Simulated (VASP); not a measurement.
# InP (F-43m) in VASP: notebook

One crystal, InP, is run at these levels: PBEsol; tasks: single point.

Everything below comes from runs of VASP 6.6.1. Logs are shortened: lines on timing, memory, paths and dates and some standing lists are left out, and cuts for length are marked.

## (1) The crystal as given

The structure is cubic, space group F-43m (No. 216). The conventional cell has a = 5.861 Å, b = 5.861 Å, c = 5.861 Å, α = 90.00°, β = 90.00°, γ = 90.00°. Around In (site symmetry -43m) lie 4 P at 2.54 Å. P (site symmetry -43m) is surrounded by 4 In at 2.54 Å.

## (2) Single point, PBEsol, spin-orbit coupling, no magnetisation

INCAR

```
  PREC = Accurate
  ENCUT = 400
  EDIFF = 1E-7
  ISMEAR = 0
  SIGMA = 0.02
  LREAL = False
  LASPH = True
  NELM = 100
  ALGO = Normal
  ISIF = 2
  LWAVE = False
  LCHARG = False
  MAGMOM = 0 0 0 0 0 0
  LORBIT = 11
  LSORBIT = True
  GGA_COMPAT = False
  GGA = PS
  NBANDS = 34
```

KPOINTS

```
Automatic mesh
0
Gamma
  5 5 5
```

POSCAR

```
InP
1.0
    0.0000000000      2.9305000000      2.9305000000
    2.9305000000      0.0000000000      2.9305000000
    2.9305000000      2.9305000000      0.0000000000
In P
1 1
Direct
    0.0000000000      0.0000000000      0.0000000000
    0.7500000000      0.7500000000      0.7500000000
```

Potentials or basis: VASP PAW PBE potentials, release 64 (In_d, P).

The run is started by

```console
> cat potpaw_PBE.64/In_d/POTCAR potpaw_PBE.64/P/POTCAR > POTCAR
> mpirun -np 1 vasp_ncl > vasp.out
```

OUTCAR:

```text
PREC = Accurate
   ENCUT = 400
   EDIFF = 1E-7
   ISMEAR = 0
   LREAL = False
   LASPH = True
   NELM = 100
   ISIF = 2
   LORBIT = 11
   LSORBIT = True
   GGA = PS

 Found     14 irreducible k-points:

 Following reciprocal coordinates:
            Coordinates               Weight
  0.000000  0.000000  0.000000      1.000000
  0.200000  0.000000  0.000000      4.000000
 -0.200000  0.000000  0.000000      4.000000
  0.400000  0.000000  0.000000      4.000000
 -0.400000  0.000000  0.000000      4.000000
  0.200000  0.200000  0.000000      6.000000
   k-points           NKPTS =     14   k-points in BZ     NKDIM =     14   number of bands    NBANDS=     34
   number of dos      NEDOS =    301   number of ions     NIONS =      2
   total plane-waves  NPLWV =  21952
   dimension x,y,z NGX =    28 NGY =   28 NGZ =   28
   dimension x,y,z NGXF=    56 NGYF=   56 NGZF=   56
   ions per type =               1   1
   NGX,Y,Z   is equivalent  to a cutoff of  11.23, 11.23, 11.23 a.u.
   NGXF,Y,Z  is equivalent  to a cutoff of  22.46, 22.46, 22.46 a.u.
 SYSTEM =  unknown system
   PREC   = accura    normal or accurate (medium, high low for compatibility)
   ISTART =      0    job   : 0-new  1-cont  2-samecut
   ICHARG =      2    charge: 1-file 2-atom 10-const
   ISPIN  =      1    spin polarized calculation?
   LNONCOLLINEAR =      T non collinear calculations
   LSORBIT =      T    spin-orbit coupling
   LASPH  =      T    aspherical Exc in radial PAW
   ENCUT  =  400.0 eV  29.40 Ry    5.42 a.u.   6.76  6.76  6.76*2*pi/ulx,y,z
   NELM   =    100;   NELMIN=  2; NELMDL= -5     # of ELM steps
   EDIFF  = 0.1E-06   stopping-criterion for ELM
   LREAL  =      F    real-space projection
   EDIFFG = 0.1E-05   stopping-criterion for IOM
   NSW    =      0    number of steps for IOM
   IBRION =     -1    ionic relax: 0-MD 1-quasi-New 2-CG
   NFREE  =      0    steps in history (QN), initial steepest desc. (CG)
   ISIF   =      2    stress and relaxation
   ISYM   =      2    0-nonsym 1-usesym 2-fastsym
   POTIM  = 0.5000    time-step for ionic-motion
   TEBEG  =    0.0;   TEEND  =   0.0 temperature during run
   PSTRESS=    0.0 pullay stress
   NELECT =      18.0000    total number of electrons
   NUPDOWN=      -1.0000    fix difference up-down
   EMIN   =  10.00;   EMAX   =-10.00  energy-range for DOS
   EFERMI =   0.00;   METHOD = LEGACY
   ISMEAR =     0;   SIGMA  =   0.02  broadening in eV -4-tet -1-fermi 0-gaus
   EFERMI_NEDOS =   21; number of points for ismear=-14 and -15
   IALGO  =     38    algorithm
   IMIX   =      4    mixing-type and parameters
     AMIX     =   0.40;   BMIX     =  1.00
[... 251 lines left out ...]
  external PRESSURE =       5.7626399 kB  Pullay stress =       0.0000000 kB

 VOLUME and BASIS-vectors are now :
 -----------------------------------------------------------------------------
  energy-cutoff  :      400.00
  volume of cell :       50.33
      direct lattice vectors                 reciprocal lattice vectors
     0.000000000  2.930500000  2.930500000    -0.170619348  0.170619348  0.170619348
     2.930500000  0.000000000  2.930500000     0.170619348 -0.170619348  0.170619348
     2.930500000  2.930500000  0.000000000     0.170619348  0.170619348 -0.170619348

 POSITION                                       TOTAL-FORCE (eV/Angst)
 -----------------------------------------------------------------------------------
      0.00000      0.00000      0.00000         0.000000      0.000000      0.000000
      4.39575      4.39575      4.39575        -0.000000     -0.000000     -0.000000
 -----------------------------------------------------------------------------------
    total drift:                               -0.000000     -0.000000     -0.000000

  FREE ENERGIE OF THE ION-ELECTRON SYSTEM (eV)
  ---------------------------------------------------
  free  energy   TOTEN  =        -9.1539755529 eV

  energy  without entropy=       -9.1539755529  energy(sigma->0) =       -9.15397555

 Spin-Orbit-Coupling matrix elements

 Ion:    1  E_soc:     -0.0727173
 l=   1
     0.0000000    -0.0055696    -0.0055696
    -0.0055696     0.0000000    -0.0055696
    -0.0055696    -0.0055696     0.0000000
 l=   2
     0.0000000    -0.0013449     0.0000000    -0.0013449    -0.0052050
    -0.0013449     0.0000000    -0.0039038    -0.0013449    -0.0013013
     0.0000000    -0.0039038     0.0000000    -0.0039038     0.0000000
    -0.0013449    -0.0013449    -0.0039038     0.0000000    -0.0013013
    -0.0052050    -0.0013013     0.0000000    -0.0013013     0.0000000
 l=   3
     0.0000000     0.0000000     0.0000000     0.0000000     0.0000000     0.0000000     0.0000000
     0.0000000     0.0000000     0.0000000     0.0000000     0.0000000     0.0000000     0.0000000
     0.0000000     0.0000000     0.0000000     0.0000000     0.0000000     0.0000000     0.0000000
     0.0000000     0.0000000     0.0000000     0.0000000     0.0000000     0.0000000     0.0000000
     0.0000000     0.0000000     0.0000000     0.0000000     0.0000000     0.0000000     0.0000000
     0.0000000     0.0000000     0.0000000     0.0000000     0.0000000     0.0000000     0.0000000
     0.0000000     0.0000000     0.0000000     0.0000000     0.0000000     0.0000000     0.0000000

 Ion:    2  E_soc:     -0.0010427
 l=   1
     0.0000000    -0.0001738    -0.0001738
    -0.0001738     0.0000000    -0.0001738
    -0.0001738    -0.0001738     0.0000000
 l=   2
     0.0000000     0.0000000     0.0000000     0.0000000     0.0000000
     0.0000000     0.0000000     0.0000000     0.0000000     0.0000000
     0.0000000     0.0000000     0.0000000     0.0000000     0.0000000
     0.0000000     0.0000000     0.0000000     0.0000000     0.0000000
     0.0000000     0.0000000     0.0000000     0.0000000     0.0000000
 l=   3
     0.0000000     0.0000000     0.0000000     0.0000000     0.0000000     0.0000000     0.0000000
     0.0000000     0.0000000     0.0000000     0.0000000     0.0000000     0.0000000     0.0000000
     0.0000000     0.0000000     0.0000000     0.0000000     0.0000000     0.0000000     0.0000000
     0.0000000     0.0000000     0.0000000     0.0000000     0.0000000     0.0000000     0.0000000
     0.0000000     0.0000000     0.0000000     0.0000000     0.0000000     0.0000000     0.0000000
     0.0000000     0.0000000     0.0000000     0.0000000     0.0000000     0.0000000     0.0000000
     0.0000000     0.0000000     0.0000000     0.0000000     0.0000000     0.0000000     0.0000000

 total charge

# of ion       s       p       d       tot
------------------------------------------
    1        0.825   0.779   9.901  11.505
    2        1.023   1.485   0.000   2.508
--------------------------------------------------
tot          1.848   2.264   9.901  14.014

 magnetization (x)

# of ion       s       p       d       tot
------------------------------------------
    1        0.000   0.000  -0.000   0.000
    2        0.000   0.000   0.000   0.000
--------------------------------------------------
tot          0.000   0.000  -0.000   0.000

 magnetization (y)

# of ion       s       p       d       tot
------------------------------------------
    1        0.000   0.000  -0.000   0.000
    2        0.000  -0.000   0.000  -0.000
--------------------------------------------------
tot          0.000  -0.000  -0.000  -0.000

 magnetization (z)

# of ion       s       p       d       tot
------------------------------------------
    1       -0.000  -0.000  -0.000  -0.000
    2       -0.000   0.000   0.000   0.000
--------------------------------------------------
tot         -0.000   0.000  -0.000   0.000
```

OSZICAR:

```text
N       E                     dE             d eps       ncg     rms          rms(c)
DAV:   1     0.145859480054E+03    0.14586E+03   -0.66332E+03   968   0.101E+03
DAV:   2     0.689696022298E+01   -0.13896E+03   -0.13114E+03   992   0.294E+02
DAV:   3    -0.884767678862E+01   -0.15745E+02   -0.15446E+02  1160   0.108E+02
DAV:   4    -0.953275624479E+01   -0.68508E+00   -0.68328E+00  1116   0.228E+01
DAV:   5    -0.957051025116E+01   -0.37754E-01   -0.37745E-01  1464   0.497E+00    0.555E+00
DAV:   6    -0.918880744752E+01    0.38170E+00   -0.40646E-01  1384   0.129E+01    0.318E+00
DAV:   7    -0.915692191545E+01    0.31886E-01   -0.18910E-01  1504   0.339E+00    0.122E+00
DAV:   8    -0.915380936922E+01    0.31125E-02   -0.15563E-02  1458   0.152E+00    0.729E-01
DAV:   9    -0.915387204135E+01   -0.62672E-04   -0.16158E-03  1062   0.236E-01    0.175E-01
DAV:  10    -0.915391744372E+01   -0.45402E-04   -0.49010E-04  1334   0.400E-01    0.101E-01
DAV:  11    -0.915396748536E+01   -0.50042E-04   -0.10465E-04  1228   0.107E-01    0.344E-02
DAV:  12    -0.915397549034E+01   -0.80050E-05   -0.23813E-05  1204   0.415E-02    0.178E-02
DAV:  13    -0.915397555576E+01   -0.65420E-07   -0.13967E-06  1142   0.105E-02    0.807E-03
DAV:  14    -0.915397555292E+01    0.28388E-08   -0.19048E-07  1168   0.256E-03
   1 F= -.91539756E+01 E0= -.91539756E+01  d E =-.509896E-33  mag=    -0.0000     0.0000    -0.0000
```

stdout:

```text
POSCAR found type information on POSCAR InP
 POSCAR found :  2 types and       2 ions
 scaLAPACK will be used
 -----------------------------------------------------------------------------
|                                                                             |
|                                                                             |
|     You enforced a specific xc type in the INCAR file but a different       |
|     I HOPE YOU KNOW WHAT YOU ARE DOING!                                     |
|                                                                             |
 -----------------------------------------------------------------------------

 LDA part: xc-table for (Slater+PW92), standard interpolation
 POSCAR, INCAR and KPOINTS ok, starting setup
 FFT: planning ... GRIDC
 FFT: planning ... GRID_SOFT
 FFT: planning ... GRID
 WAVECAR not read
 entering main loop
```

Run time: 54 s. Hardware: 1 thread of AMD EPYC 7R43 (Zen 3), shared host; peak memory 0.21 GiB.

These settings aren't checked as converged: the numbers below hold their error.

What came out:

* Free energy: -9.1540 eV
* Pressure: 0.6 GPa
* Valence electrons inside the program's atomic spheres: In 11.51; P 2.51

Caveat: the k mesh is coarse (spacing up to 0.37 Å⁻¹), so the values aren't converged; the PAW data sets were made with another functional, which shifts forces and pressure a little.

(Continued in part 2 of 2.)
